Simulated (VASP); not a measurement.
# Ge8Rh7 (a cell with a defect) in VASP: notebook, part 2 of 2

VASP 6.6.1. The steps go on from the part before.

**3. Single point, PBE**

Contents of INCAR:

```
SYSTEM = Ge8Rh7
PREC     = Accurate       ! precision mode
ENCUT    = 520            ! plane-wave cutoff, eV
EDIFF    = 1E-6           ! SCF threshold, eV
ISMEAR   = 0              ! smearing method
SIGMA    = 0.1            ! smearing width, eV
LREAL    = Auto         
LASPH    = .TRUE.         ! aspherical terms in the spheres
NELM     = 80             ! most SCF steps
ALGO     = Fast           ! electronic algorithm
ISIF     = 2              ! what is computed and relaxed
LWAVE    = .FALSE.        ! write WAVECAR
LCHARG   = .FALSE.        ! write CHGCAR
GGA      = PE             ! functional
NBANDS   = 122            ! bands
```

Contents of KPOINTS:

```
Automatic mesh
0
G
  2 3 2
  0 0 0
```

Contents of POSCAR:

```
Ge8Rh7
1.0
    6.4902524500      0.0000000000      0.0000000000
    0.0000000000      5.7090183600      0.0000000000
    0.0000000000      0.0000000000      6.5102841000
Rh Ge
7 8
Direct
    0.2088479625      0.0063765778      0.1187808378
    0.8864761493      0.9966112633      0.4362367228
    0.6864472583      0.5054833980      0.3684783894
    0.2954418206      0.5079656111      0.1001819567
    0.7968443508      0.9954294489      0.8807687824
    0.7021870159      0.4944212511      0.8959490723
    0.3124903100      0.4949912265      0.6361220089
    0.5646267273      0.1930895875      0.1351062391
    0.4028928027      0.8071559258      0.3915313005
    0.0781323999      0.3390195788      0.3616376742
    0.9298103651      0.7146261831      0.1420096244
    0.5880010107      0.1891179765      0.6110644234
    0.4364215447      0.8106200941      0.8638454042
    0.0753106299      0.2744179299      0.8504189548
    0.9406686484      0.6610120623      0.6463578141
```

Potentials or basis: VASP PAW PBE potentials, release 64 (Rh_pv, Ge_d).

Command:

```sh
$ cat potpaw_PBE.64/Rh_pv/POTCAR potpaw_PBE.64/Ge_d/POTCAR > POTCAR
$ mpirun -np 1 vasp_std > vasp.out
```

OUTCAR:

```text
SYSTEM = Ge8Rh7
   PREC = Accurate
   ENCUT = 520
   EDIFF = 1E-6
   ISMEAR = 0
   LREAL = Auto
   LASPH = .TRUE.
   NELM = 80
   ISIF = 2
   GGA = PE

 ion  position               nearest neighbor table
   1  0.209  0.006  0.119-   9 2.46  11 2.47  14 2.48  13 2.49   8 2.55  10 2.61   4 2.90   4 2.92
                             2 2.94   5 3.09
   2  0.886  0.997  0.436-  10 2.37  15 2.38  12 2.50  11 2.52   1 2.94   5 2.95   8 3.08   3 3.12
                             3 3.21
   3  0.686  0.505  0.368-  11 2.47   8 2.47  12 2.48   9 2.52  15 2.60  10 2.71   7 2.99   6 3.08
                             4 3.08   2 3.12   2 3.21
   4  0.295  0.508  0.100-  10 2.41  13 2.49   8 2.52  14 2.54   9 2.65  11 2.66   1 2.90   1 2.92
                             6 2.96   7 3.02   3 3.08
   5  0.797  0.995  0.881-  14 2.42  12 2.48  11 2.49   8 2.51  13 2.57  15 2.62   6 2.92   6 2.93
                             2 2.95   1 3.09
   6  0.702  0.494  0.896-  15 2.44   8 2.49  13 2.51  11 2.52  12 2.65  14 2.74   5 2.92   5 2.93
                             4 2.96   7 3.04   3 3.08
   7  0.312  0.495  0.636-  14 2.43   9 2.46  13 2.47  12 2.50  10 2.51  15 2.59   3 2.99   4 3.02
                             6 3.04
   8  0.565  0.193  0.135-   3 2.47   6 2.49   5 2.51   4 2.52   1 2.55   2 3.08
   9  0.403  0.807  0.392-   1 2.46   7 2.46   3 2.52   4 2.65  12 2.87
  10  0.078  0.339  0.362-   2 2.37   4 2.41   7 2.51   1 2.61   3 2.71  11 2.75  15 2.76
  11  0.930  0.715  0.142-   1 2.47   3 2.47   5 2.49   6 2.52   2 2.52   4 2.66  10 2.75
  12  0.588  0.189  0.611-   5 2.48   3 2.48   2 2.50   7 2.50   6 2.65   9 2.87  13 2.89
  13  0.436  0.811  0.864-   7 2.47   1 2.49   4 2.49   6 2.51   5 2.57  12 2.89
  14  0.075  0.274  0.850-   5 2.42   7 2.43   1 2.48   4 2.54  15 2.72   6 2.74
  15  0.941  0.661  0.646-   2 2.38   6 2.44   7 2.59   3 2.60   5 2.62  14 2.72  10 2.76

  LATTYP: Found a simple orthorhombic cell.
 ALAT       =     5.7090183600
 B/A-ratio  =     1.1368421050
 C/A-ratio  =     1.1403508781

  Lattice vectors:

 A1 = (   0.0000000000,  -5.7090183600,   0.0000000000)
 A2 = (   6.4902524500,   0.0000000000,   0.0000000000)
 A3 = (   0.0000000000,   0.0000000000,   6.5102841000)

Analysis of symmetry for initial positions (statically):
=====================================================================
 Subroutine PRICEL returns:
 Original cell was already a primitive cell.

 Routine SETGRP: Setting up the symmetry group for a
 simple orthorhombic supercell.

 Subroutine GETGRP returns: Found  1 space group operations
 (whereof  1 operations were pure point group operations)
 out of a pool of  8 trial point group operations.

The static configuration has the point symmetry C_1 .

Analysis of symmetry for dynamics (positions and initial velocities):
=====================================================================
 Subroutine PRICEL returns:
 Original cell was already a primitive cell.

 Routine SETGRP: Setting up the symmetry group for a
 simple orthorhombic supercell.

 Subroutine GETGRP returns: Found  1 space group operations
 (whereof  1 operations were pure point group operations)
 out of a pool of  8 trial point group operations.

The dynamic configuration has the point symmetry C_1 .

 Subroutine INISYM returns: Found  1 space group operations
 (whereof  1 operations are pure point group operations),
 and found     1 'primitive' translations

[... 97 lines left out ...]
   ISPIN  =      1    spin polarized calculation?
   LNONCOLLINEAR =      F non collinear calculations
   LSORBIT =      F    spin-orbit coupling
   LASPH  =      T    aspherical Exc in radial PAW
   ENCUT  =  520.0 eV  38.22 Ry    6.18 a.u.  12.07 10.61 12.10*2*pi/ulx,y,z
   NELM   =     80;   NELMIN=  2; NELMDL= -5     # of ELM steps
   EDIFF  = 0.1E-05   stopping-criterion for ELM
   LREAL  =      T    real-space projection
   EDIFFG = 0.1E-04   stopping-criterion for IOM
   NSW    =      0    number of steps for IOM
   IBRION =     -1    ionic relax: 0-MD 1-quasi-New 2-CG
   NFREE  =      0    steps in history (QN), initial steepest desc. (CG)
   ISIF   =      2    stress and relaxation
   ISYM   =      2    0-nonsym 1-usesym 2-fastsym
   POTIM  = 0.5000    time-step for ionic-motion
   TEBEG  =    0.0;   TEEND  =   0.0 temperature during run
   PSTRESS=    0.0 pullay stress
   NELECT =     217.0000    total number of electrons
   NUPDOWN=      -1.0000    fix difference up-down
   EMIN   =  10.00;   EMAX   =-10.00  energy-range for DOS
   EFERMI =   0.00;   METHOD = LEGACY
   ISMEAR =     0;   SIGMA  =   0.10  broadening in eV -4-tet -1-fermi 0-gaus
   EFERMI_NEDOS =   21; number of points for ismear=-14 and -15
   IALGO  =     68    algorithm
   IMIX   =      4    mixing-type and parameters
     AMIX     =   0.40;   BMIX     =  1.00
     AMIX_MAG =   1.60;   BMIX_MAG =  1.00
  volume/ion in A,a.u.               =      16.08       108.52
  Fermi-wavevector in a.u.,A,eV,Ry     =   1.580352  2.986432 33.980707  2.497512
  Thomas-Fermi vector in A             =   2.680592
   LORBIT       =      0    0 simple, 1 ext, 2 COOP (PROOUT), +10 PAW based schemes
   GGA     = PE    functional components
   LHFCALC =     F    Hartree Fock is set to
   AEXX    =    0.0000 exact exchange contribution
   IVDW    =     0    specifies the selected vdW correction
   LEPSILON=     F    determine dielectric tensor
   LRPA    =     F    only Hartree local field effects (RPA)
 non-spin polarized calculation
 RMM-DIIS sequential band-by-band and
 Gauss-broadening in eV      SIGMA  =   0.10
  energy-cutoff  :      520.00
  volume of cell :      241.23
 maximum number of plane-waves:      6540
   NGX = 25   NGY = 21   NGZ = 25

 number of electron     216.9999988 magnetization

 Free energy of the ion-electron system (eV)
  ---------------------------------------------------
  ext. energy  EPLUGINS =         0.00000000
  ---------------------------------------------------
  free energy    TOTEN  =       -92.51440373 eV

  energy without entropy =      -92.47442004  energy(sigma->0) =      -92.49441189

 E-fermi :   8.6063     XC(G=0): -12.3813

 val. band max:        8.5489082503   @ k =   0.5000   0.0000   0.0000
 cond. band min:       8.6402182763   @ k =   0.5000   0.3333   0.0000
 fundamental gap:      0.0913100260
 Fermi energy:         8.6063231661

 k-point     1 :       0.0000    0.0000    0.0000
  band No.  band energies     occupation
      1     -37.8552      2.00000
      2     -37.8390      2.00000
      3     -37.8140      2.00000
      4     -37.7800      2.00000
      5     -37.7432      2.00000
      6     -37.6960      2.00000
[... 973 lines left out ...]
    119      11.5303      0.00000
    120      11.6801      0.00000
 [bands above 120 left out]

------------------------ aborting loop because EDIFF is reached ----------------------------------------

  FORCE on cell =-STRESS in cart. coord.  units (eV):
  Direction    XX          YY          ZZ          XY          YZ          ZX
  --------------------------------------------------------------------------------------
  -------------------------------------------------------------------------------------
  Total       -0.8057978      5.6501261      8.7808336      3.1403274     -4.8879201     -1.5674771
  in kB       -5.3519702     37.5271646     58.3207849     20.8575137    -32.4647236    -10.4109128
  external PRESSURE =      30.1653264 kB  Pullay stress =       0.0000000 kB

 VOLUME and BASIS-vectors are now :
 -----------------------------------------------------------------------------
  energy-cutoff  :      520.00
  volume of cell :      241.23
      direct lattice vectors                 reciprocal lattice vectors
     6.490252450  0.000000000  0.000000000     0.154077212  0.000000000  0.000000000
     0.000000000  5.709018360  0.000000000     0.000000000  0.175161462  0.000000000
     0.000000000  0.000000000  6.510284100     0.000000000  0.000000000  0.153603128

 POSITION                                       TOTAL-FORCE (eV/Angst)
 -----------------------------------------------------------------------------------
      1.35548      0.03640      0.77330         0.093476      0.005731      0.070109
      5.75345      5.68967      2.84003        -1.444859     -0.027686     -0.797318
      4.45522      2.88581      2.39890         0.087172      0.009102      0.063100
      1.91749      2.89999      0.65221         0.115660     -0.000386      0.182646
      5.17172      5.68292      5.73405         0.144847      0.032215      0.034710
      4.55737      2.82266      5.83288         0.029189      0.037264     -0.133284
      2.02814      2.82591      4.14134         0.048088      0.006249      0.124947
      3.66457      1.10235      0.87958         0.169341      0.016335      0.054730
      2.61488      4.60807      2.54898         0.203238     -0.136360     -0.068299
      0.50710      1.93547      2.35436         0.200309     -0.204468      0.304259
      6.03470      4.07981      0.92452         0.238340     -0.309761     -0.190996
      3.81628      1.07968      3.97820        -0.147048      0.108265      0.213891
      2.83249      4.62785      5.62388         0.009836      0.039173      0.029768
      0.48879      1.56666      5.53647        -0.000248      0.195404      0.194228
      6.10518      3.77373      4.20797         0.252658      0.228922     -0.082491
 -----------------------------------------------------------------------------------
    total drift:                                0.001946      0.001863     -0.002676

  FREE ENERGIE OF THE ION-ELECTRON SYSTEM (eV)
  ---------------------------------------------------
  free  energy   TOTEN  =       -92.5144037345 eV

  energy  without entropy=      -92.4744200407  energy(sigma->0) =      -92.49441189
```

It took 6.9 min on 1 thread of Intel Xeon Platinum 8488C (Sapphire Rapids), shared host; peak memory 0.39 GiB.

Results:

```yaml
Free_energy: -92.5144 eV
Pressure: 3.0 GPa
Largest_force: 1.650 eV/Å
Band_gap_on_the_k_mesh: none (metal or under the smearing width)
```

Forces on the atoms (eV/Å):
```
Rh   0.093  0.006  0.070
Rh  -1.445 -0.028 -0.797
Rh   0.087  0.009  0.063
Rh   0.116  0.000  0.183
Rh   0.145  0.032  0.035
Rh   0.029  0.037 -0.133
Rh   0.048  0.006  0.125
Ge   0.169  0.016  0.055
Ge   0.203 -0.136 -0.068
Ge   0.200 -0.204  0.304
Ge   0.238 -0.310 -0.191
Ge  -0.147  0.108  0.214
Ge   0.010  0.039  0.030
Ge   0.000  0.195  0.194
Ge   0.253  0.229 -0.082
```

Caveat: the k mesh is coarse (spacing up to 0.48 Å⁻¹), so the values aren't converged.

**4. Single point, PBE**

INCAR: that of step 3 with these lines changed.

```diff
@@ -8,3 +8,3 @@
 LASPH    = .TRUE.         ! aspherical terms in the spheres
-NELM     = 80             ! most SCF steps
+NELM     = 100            ! most SCF steps
 ALGO     = Fast           ! electronic algorithm
```

KPOINTS is that of step 3.

Contents of POSCAR:

```
Ge8Rh7
1.0
    6.4902524500      0.0000000000      0.0000000000
    0.0000000000      5.7090183600      0.0000000000
    0.0000000000      0.0000000000      6.5102841000
Rh Ge
7 8
Direct
    0.2076179641      0.0063718485      0.1176288144
    0.9999857556      0.9990370744      0.4995734364
    0.6858398859      0.5054352286      0.3687424332
    0.2943495672      0.5073641066      0.0909064783
    0.7930386437      0.9929365510      0.8823822297
    0.7059916444      0.4919908858      0.9098139050
    0.3146655721      0.4939122319      0.6317727363
    0.5591235515      0.1907170255      0.1353473960
    0.3955744433      0.8204303620      0.4012867887
    0.0698955863      0.3578627482      0.3427566241
    0.9181815416      0.7422074572      0.1609634824
    0.6045579937      0.1789570353      0.5991368334
    0.4414307490      0.8085298923      0.8651084827
    0.0824385498      0.2569261312      0.8392042369
    0.9304393083      0.6411815078      0.6580001632
```

Command:

```sh
$ cat potpaw_PBE.64/Rh_pv/POTCAR potpaw_PBE.64/Ge_d/POTCAR > POTCAR
$ mpirun -np 1 vasp_std > vasp.out
```

Run time: 6.7 min. Hardware: 1 thread of Intel Xeon Platinum 8488C (Sapphire Rapids), shared host; peak memory 0.39 GiB.

It converged, with:

```yaml
Free_energy: -91.4894 eV
Pressure: 4.0 GPa
Largest_force: 0.023 eV/Å
Band_gap_on_the_k_mesh: none (metal or under the smearing width)
```

Forces in eV/Å, atoms in the order of the input:
```
Rh  -0.011  0.002  0.006
Rh  -0.004  0.002  0.001
Rh  -0.014  0.017 -0.004
Rh   0.011 -0.002 -0.006
Rh   0.006 -0.001 -0.002
Rh  -0.011  0.001  0.005
Rh   0.013 -0.014  0.003
Ge   0.009 -0.017 -0.004
Ge   0.019  0.011  0.002
Ge  -0.012 -0.005 -0.011
Ge   0.004 -0.001  0.013
Ge  -0.016 -0.013 -0.002
Ge  -0.008  0.017  0.004
Ge  -0.003  0.000 -0.014
Ge   0.015  0.004  0.009
```

Stress tensor (GPa, compression positive):
```
-1.11  3.70 -2.30
 3.70  4.65 -7.51
-2.30 -7.51  8.42
```

Levels at points of the mesh, in eV from the Fermi level:
| k point | band 105 | band 106 | band 107 | band 108 | band 109 | band 110 | band 111 | band 112 | band 113 | band 114 |
| --- | --- | --- | --- | --- | --- | --- | --- | --- | --- | --- |
| (0.00, 0.00, 0.00) | -0.45 | -0.42 | -0.26 | -0.23 | -0.11 | 0.00 | 0.24 | 0.43 | 0.77 | 1.06 |
| (0.50, 0.00, 0.00) | -0.75 | -0.64 | -0.58 | -0.42 | -0.18 | -0.15 | -0.02 | 1.13 | 1.36 | 1.41 |
| (0.00, 0.00, 0.50) | -0.98 | -0.73 | -0.66 | 0.03 | 0.15 | 0.42 | 0.56 | 1.16 | 1.19 | 1.49 |
| (0.50, 0.00, 0.50) | -0.61 | -0.55 | -0.55 | -0.33 | -0.31 | -0.01 | 0.81 | 0.91 | 1.17 | 1.22 |

Caveat: the k mesh is coarse (spacing up to 0.48 Å⁻¹), so the values aren't converged.
